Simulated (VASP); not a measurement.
# TaRu (Pmmm) in VASP: single point with PBEsol

Aim: the single point of TaRu with PBEsol.

Program: VASP 6.6.1. These are calculated values, not measurements. Logs are shortened: lines on timing, memory, paths and dates and some standing lists are left out, and cuts for length are marked.

### 1 The cell of the first run

The structure is orthorhombic, space group Pmmm (No. 47). Conventional cell: a = 2.939 Å, b = 3.167 Å, c = 3.389 Å, α = 90.00°, β = 90.00°, γ = 90.00°. Ta (site symmetry mmm) has 8 Ru at 2.75 Å and 6 Ta at 2.94 to 3.39 Å within 3.6 Å. Within 3.6 Å of Ru (site symmetry mmm) lie 8 Ta at 2.75 Å and 6 Ru at 2.94 to 3.39 Å.

### 2 Single point, PBEsol (strain +0.0375 x Voigt [1, -1, 0, 0, 0, 0])

Contents of INCAR:

```
SYSTEM = TaRu
  PREC = Accurate
  ENCUT = 520
  EDIFF = 1E-7
  ISMEAR = 0
  SIGMA = 0.15
  LREAL = .FALSE.
  LASPH = .TRUE.
  NELM = 60
  ALGO = Fast
  ISIF = 2
  LWAVE = .FALSE.
  LCHARG = .FALSE.
  GGA = PS
  NBANDS = 20
```

Contents of KPOINTS:

```
regular mesh
0
G
  16 16 14
  0 0 0
```

Contents of POSCAR:

```
TaRu
1.0
    3.1674875000      0.0000000000      0.0000000000
    0.0000000000      2.9385125000      0.0000000000
    0.0000000000      0.0000000000      3.3890000000
Ta Ru
1 1
Direct
    0.5000000000      0.5000000000      0.5000000000
    0.0000000000      0.0000000000      0.0000000000
```

Potentials or basis: VASP PAW PBE potentials, release 64 (Ta_pv, Ru_pv).

Started as:

```console
$ cat potpaw_PBE.64/Ta_pv/POTCAR potpaw_PBE.64/Ru_pv/POTCAR > POTCAR
$ mpirun -np 1 vasp_std > vasp.out
```

OUTCAR:

```text
SYSTEM = TaRu
   PREC = Accurate
   ENCUT = 520
   EDIFF = 1E-7
   ISMEAR = 0
   LREAL = .FALSE.
   LASPH = .TRUE.
   NELM = 60
   ISIF = 2
   GGA = PS

 ion  position               nearest neighbor table
   1  0.500  0.500  0.500-   2 2.75   2 2.75   2 2.75   2 2.75   2 2.75   2 2.75   2 2.75   2 2.75

   2  0.000  0.000  0.000-   1 2.75   1 2.75   1 2.75   1 2.75   1 2.75   1 2.75   1 2.75   1 2.75

  LATTYP: Found a simple orthorhombic cell.
 ALAT       =     2.9385125000
 B/A-ratio  =     1.0779220779
 C/A-ratio  =     1.1533046056

  Lattice vectors:

 A1 = (   0.0000000000,  -2.9385125000,   0.0000000000)
 A2 = (   3.1674875000,   0.0000000000,   0.0000000000)
 A3 = (   0.0000000000,   0.0000000000,   3.3890000000)

Analysis of symmetry for initial positions (statically):
=====================================================================
 Subroutine PRICEL returns:
 Original cell was already a primitive cell.

 Routine SETGRP: Setting up the symmetry group for a
 simple orthorhombic supercell.

 Subroutine GETGRP returns: Found  8 space group operations
 (whereof  8 operations were pure point group operations)
 out of a pool of  8 trial point group operations.

The static configuration has the point symmetry D_2h.

Analysis of symmetry for dynamics (positions and initial velocities):
=====================================================================
 Subroutine PRICEL returns:
 Original cell was already a primitive cell.

 Routine SETGRP: Setting up the symmetry group for a
 simple orthorhombic supercell.

 Subroutine GETGRP returns: Found  8 space group operations
 (whereof  8 operations were pure point group operations)
 out of a pool of  8 trial point group operations.

The dynamic configuration has the point symmetry D_2h.

 Subroutine INISYM returns: Found  8 space group operations
 (whereof  8 operations are pure point group operations),
 and found     1 'primitive' translations

----------------------------------------------------------------------------------------

                                     Primitive cell

  volume of cell :      31.5438

  direct lattice vectors                    reciprocal lattice vectors
     3.167487500  0.000000000  0.000000000     0.315707639  0.000000000  0.000000000
     0.000000000  2.938512500  0.000000000     0.000000000  0.340308234  0.000000000
     0.000000000  0.000000000  3.389000000     0.000000000  0.000000000  0.295072293

  length of vectors
     3.167487500  2.938512500  3.389000000     0.315707639  0.340308234  0.295072293

  position of ions in fractional coordinates (direct lattice)
     0.500000000  0.500000000  0.500000000
     0.000000000  0.000000000  0.000000000

  ion indices of the primitive-cell ions
   primitive index   ion index
                 1           1
                 2           2

----------------------------------------------------------------------------------------

 KPOINTS: regular mesh

Automatic generation of k-mesh.
 Grid dimensions read from file:
 generate k-points for:   16   16   14

 Generating k-lattice:

  Cartesian coordinates                     Fractional coordinates (reciprocal lattice)
     0.019731727  0.000000000  0.000000000     0.062500000  0.000000000  0.000000000
     0.000000000  0.021269265  0.000000000     0.000000000  0.062500000  0.000000000
     0.000000000  0.000000000  0.021076592     0.000000000  0.000000000  0.071428571

  Length of vectors
     0.019731727  0.021269265  0.021076592

  Shift w.r.t. Gamma in fractional coordinates (k-lattice)
     0.000000000  0.000000000  0.000000000

 Subroutine IBZKPT returns following result:
 ===========================================

 Found    648 irreducible k-points:

 Following reciprocal coordinates:
            Coordinates               Weight
  0.000000  0.000000  0.000000      1.000000
  0.062500  0.000000  0.000000      2.000000
  0.125000  0.000000  0.000000      2.000000
  0.187500  0.000000  0.000000      2.000000
  0.250000  0.000000  0.000000      2.000000
  0.312500  0.000000  0.000000      2.000000
[... 16 lines left out ...]
  0.250000  0.125000  0.000000      4.000000
  0.312500  0.125000  0.000000      4.000000
 [... further k-points ...]
   k-points           NKPTS =    648   k-points in BZ     NKDIM =    648   number of bands    NBANDS=     20
   number of dos      NEDOS =    301   number of ions     NIONS =      2
   total plane-waves  NPLWV =  16128
   dimension x,y,z NGX =    24 NGY =   24 NGZ =   28
   dimension x,y,z NGXF=    48 NGYF=   48 NGZF=   56
   ions per type =               1   1
   NGX,Y,Z   is equivalent  to a cutoff of  12.60, 13.58, 13.74 a.u.
   NGXF,Y,Z  is equivalent  to a cutoff of  25.19, 27.16, 27.47 a.u.
 SYSTEM =  TaRu
   PREC   = accura    normal or accurate (medium, high low for compatibility)
   ISTART =      0    job   : 0-new  1-cont  2-samecut
   ICHARG =      2    charge: 1-file 2-atom 10-const
   ISPIN  =      1    spin polarized calculation?
   LNONCOLLINEAR =      F non collinear calculations
   LSORBIT =      F    spin-orbit coupling
   LASPH  =      T    aspherical Exc in radial PAW
   ENCUT  =  520.0 eV  38.22 Ry    6.18 a.u.   5.89  5.46  6.30*2*pi/ulx,y,z
   NELM   =     60;   NELMIN=  2; NELMDL= -5     # of ELM steps
   EDIFF  = 0.1E-06   stopping-criterion for ELM
   LREAL  =      F    real-space projection
   EDIFFG = 0.1E-05   stopping-criterion for IOM
   NSW    =      0    number of steps for IOM
   IBRION =     -1    ionic relax: 0-MD 1-quasi-New 2-CG
   NFREE  =      0    steps in history (QN), initial steepest desc. (CG)
   ISIF   =      2    stress and relaxation
   ISYM   =      2    0-nonsym 1-usesym 2-fastsym
   POTIM  = 0.5000    time-step for ionic-motion
   TEBEG  =    0.0;   TEEND  =   0.0 temperature during run
   PSTRESS=    0.0 pullay stress
   NELECT =      25.0000    total number of electrons
   NUPDOWN=      -1.0000    fix difference up-down
   EMIN   =  10.00;   EMAX   =-10.00  energy-range for DOS
   EFERMI =   0.00;   METHOD = LEGACY
   ISMEAR =     0;   SIGMA  =   0.15  broadening in eV -4-tet -1-fermi 0-gaus
   EFERMI_NEDOS =   21; number of points for ismear=-14 and -15
   IALGO  =     68    algorithm
   IMIX   =      4    mixing-type and parameters
     AMIX     =   0.40;   BMIX     =  1.00
     AMIX_MAG =   1.60;   BMIX_MAG =  1.00
  volume/ion in A,a.u.               =      15.77       106.43
  Fermi-wavevector in a.u.,A,eV,Ry     =   1.515015  2.862963 31.229035  2.295269
  Thomas-Fermi vector in A             =   2.624595
   LORBIT       =      0    0 simple, 1 ext, 2 COOP (PROOUT), +10 PAW based schemes
   GGA     = PS    functional components
   LHFCALC =     F    Hartree Fock is set to
   AEXX    =    0.0000 exact exchange contribution
   IVDW    =     0    specifies the selected vdW correction
   LEPSILON=     F    determine dielectric tensor
   LRPA    =     F    only Hartree local field effects (RPA)
 non-spin polarized calculation
 RMM-DIIS sequential band-by-band and
 Gauss-broadening in eV      SIGMA  =   0.15
  energy-cutoff  :      520.00
  volume of cell :       31.54
 maximum number of plane-waves:       872
 NGX is ok and might be reduce to    24
   NGX = 11   NGY = 11   NGZ = 13

 number of electron      24.9999999 magnetization

 Free energy of the ion-electron system (eV)
  ---------------------------------------------------
  ext. energy  EPLUGINS =         0.00000000
  ---------------------------------------------------
  free energy    TOTEN  =       -23.24962595 eV

  energy without entropy =      -23.22762496  energy(sigma->0) =      -23.23862546

 E-fermi :   9.1493     XC(G=0): -13.4071

 val. band max:        9.1488910162   @ k =   0.5000   0.1250   0.2857
 cond. band min:       9.1498313122   @ k =   0.3750   0.4375   0.0000
 fundamental gap:      0.0009402959
 Fermi energy:         9.1492588769

 k-point     1 :       0.0000    0.0000    0.0000
  band No.  band energies     occupation
      1     -33.7088      2.00000
      2     -33.6916      2.00000
      3     -33.5282      2.00000
      4     -25.5894      2.00000
      5     -25.5240      2.00000
      6     -25.3334      2.00000
[... 12 lines left out ...]
     19      17.5042      0.00000
     20      19.7118      0.00000

 k-point     2 :       0.0625    0.0000    0.0000
  band No.  band energies     occupation
      1     -33.7126      2.00000
      2     -33.6906      2.00000
      3     -33.5276      2.00000
      4     -25.5899      2.00000
      5     -25.5375      2.00000
      6     -25.3331      2.00000
[... 12 lines left out ...]
     19      17.2157      0.00000
     20      20.0123      0.00000

 k-point     3 :       0.1250    0.0000    0.0000
  band No.  band energies     occupation
      1     -33.7234      2.00000
      2     -33.6880      2.00000
      3     -33.5259      2.00000
      4     -25.5911      2.00000
      5     -25.5758      2.00000
      6     -25.3323      2.00000
[... 12 lines left out ...]
     19      17.5312      0.00000
     20      20.8120      0.00000

 k-point     4 :       0.1875    0.0000    0.0000
  band No.  band energies     occupation
      1     -33.7395      2.00000
      2     -33.6840      2.00000
      3     -33.5235      2.00000
      4     -25.6328      2.00000
      5     -25.5930      2.00000
      6     -25.3311      2.00000
[... 12 lines left out ...]
     19      18.8682      0.00000
     20      21.9317      0.00000

 k-point     5 :       0.2500    0.0000    0.0000
  band No.  band energies     occupation
      1     -33.7584      2.00000
      2     -33.6794      2.00000
      3     -33.5206      2.00000
      4     -25.6992      2.00000
      5     -25.5952      2.00000
      6     -25.3298      2.00000
[... 12 lines left out ...]
     19      19.7372      0.00000
     20      20.2663      0.00000

 k-point     6 :       0.3125    0.0000    0.0000
  band No.  band energies     occupation
      1     -33.7773      2.00000
      2     -33.6747      2.00000
      3     -33.5177      2.00000
      4     -25.7649      2.00000
      5     -25.5975      2.00000
      6     -25.3284      2.00000
[... 12 lines left out ...]
     19      19.7366      0.00000
     20      21.6792      0.00000

 k-point     7 :       0.3750    0.0000    0.0000
  band No.  band energies     occupation
      1     -33.7932      2.00000
      2     -33.6707      2.00000
      3     -33.5153      2.00000
      4     -25.8201      2.00000
      5     -25.5994      2.00000
      6     -25.3272      2.00000
[... 12 lines left out ...]
     19      19.7365      0.00000
     20      23.0485      0.00000
[... 277 lines left out ...]
 k-point    20 :       0.0625    0.1250    0.0000
  band No.  band energies     occupation
      1     -33.7080      2.00000
      2     -33.6851      2.00000
      3     -33.5618      2.00000
      4     -25.5858      2.00000
      5     -25.5322      2.00000
      6     -25.4328      2.00000
[... 12 lines left out ...]
     19      18.5405      0.00000
     20      18.8550      0.00000

 k-point    21 :       0.1250    0.1250    0.0000
  band No.  band energies     occupation
      1     -33.7193      2.00000
      2     -33.6827      2.00000
      3     -33.5605      2.00000
      4     -25.5863      2.00000
      5     -25.5695      2.00000
      6     -25.4303      2.00000
[... 12 lines left out ...]
     19      18.5302      0.00000
     20      19.4192      0.00000

 k-point    22 :       0.1875    0.1250    0.0000
  band No.  band energies     occupation
      1     -33.7361      2.00000
      2     -33.6790      2.00000
      3     -33.5586      2.00000
      4     -25.6244      2.00000
      5     -25.5871      2.00000
      6     -25.4270      2.00000
[... 12 lines left out ...]
     19      19.4560      0.00000
     20      20.3944      0.00000

 k-point    23 :       0.2500    0.1250    0.0000
  band No.  band energies     occupation
      1     -33.7557      2.00000
      2     -33.6747      2.00000
      3     -33.5564      2.00000
      4     -25.6882      2.00000
      5     -25.5881      2.00000
      6     -25.4235      2.00000
[... 12 lines left out ...]
     19      20.5912      0.00000
     20      21.4402      0.00000

 k-point    24 :       0.3125    0.1250    0.0000
  band No.  band energies     occupation
      1     -33.7753      2.00000
      2     -33.6704      2.00000
      3     -33.5542      2.00000
      4     -25.7512      2.00000
      5     -25.5890      2.00000
      6     -25.4202      2.00000
[... 12 lines left out ...]
     19      21.6631      0.00000
     20      21.8524      0.00000

 [... further k-points ...]
[... 5 lines left out ...]
  --------------------------------------------------------------------------------------
  -------------------------------------------------------------------------------------
  Total       -2.1518573      0.5298220     -0.9406208      0.0000000      0.0000000      0.0000000
  in kB     -109.2974489     26.9107976    -47.7761472      0.0000000      0.0000000      0.0000000
  external PRESSURE =     -43.3875995 kB  Pullay stress =       0.0000000 kB

 VOLUME and BASIS-vectors are now :
 -----------------------------------------------------------------------------
  energy-cutoff  :      520.00
  volume of cell :       31.54
      direct lattice vectors                 reciprocal lattice vectors
     3.167487500  0.000000000  0.000000000     0.315707639  0.000000000  0.000000000
     0.000000000  2.938512500  0.000000000     0.000000000  0.340308234  0.000000000
     0.000000000  0.000000000  3.389000000     0.000000000  0.000000000  0.295072293

 POSITION                                       TOTAL-FORCE (eV/Angst)
 -----------------------------------------------------------------------------------
      1.58374      1.46926      1.69450         0.000000      0.000000      0.000000
      0.00000      0.00000      0.00000         0.000000      0.000000      0.000000
 -----------------------------------------------------------------------------------
    total drift:                                0.000000      0.000000     -0.000000

  FREE ENERGIE OF THE ION-ELECTRON SYSTEM (eV)
  ---------------------------------------------------
  free  energy   TOTEN  =       -23.2496259480 eV

  energy  without entropy=      -23.2276249635  energy(sigma->0) =      -23.23862546
```

Run time: 13 min. Hardware: 1 thread of AMD EPYC 7R13, shared host; peak memory 0.46 GiB.

What came out:

```
Free energy            : -23.2496 eV
Pressure               : -4.3 GPa
Band gap on the k mesh : zero (an odd number of electrons rules out a gap without spin polarisation)
```

Stress tensor (GPa, compression positive):
```
-10.93   0.00   0.00
  0.00   2.69   0.00
  0.00   0.00  -4.78
```

Caveat: the cell differs from its parent crystal (strain +0.0375 x Voigt [1, -1, 0, 0, 0, 0]); the cell stands under tension; the PAW data sets were made with another functional, which shifts forces and pressure a little; spin-orbit coupling is left out, which moves the levels of the heavy elements.
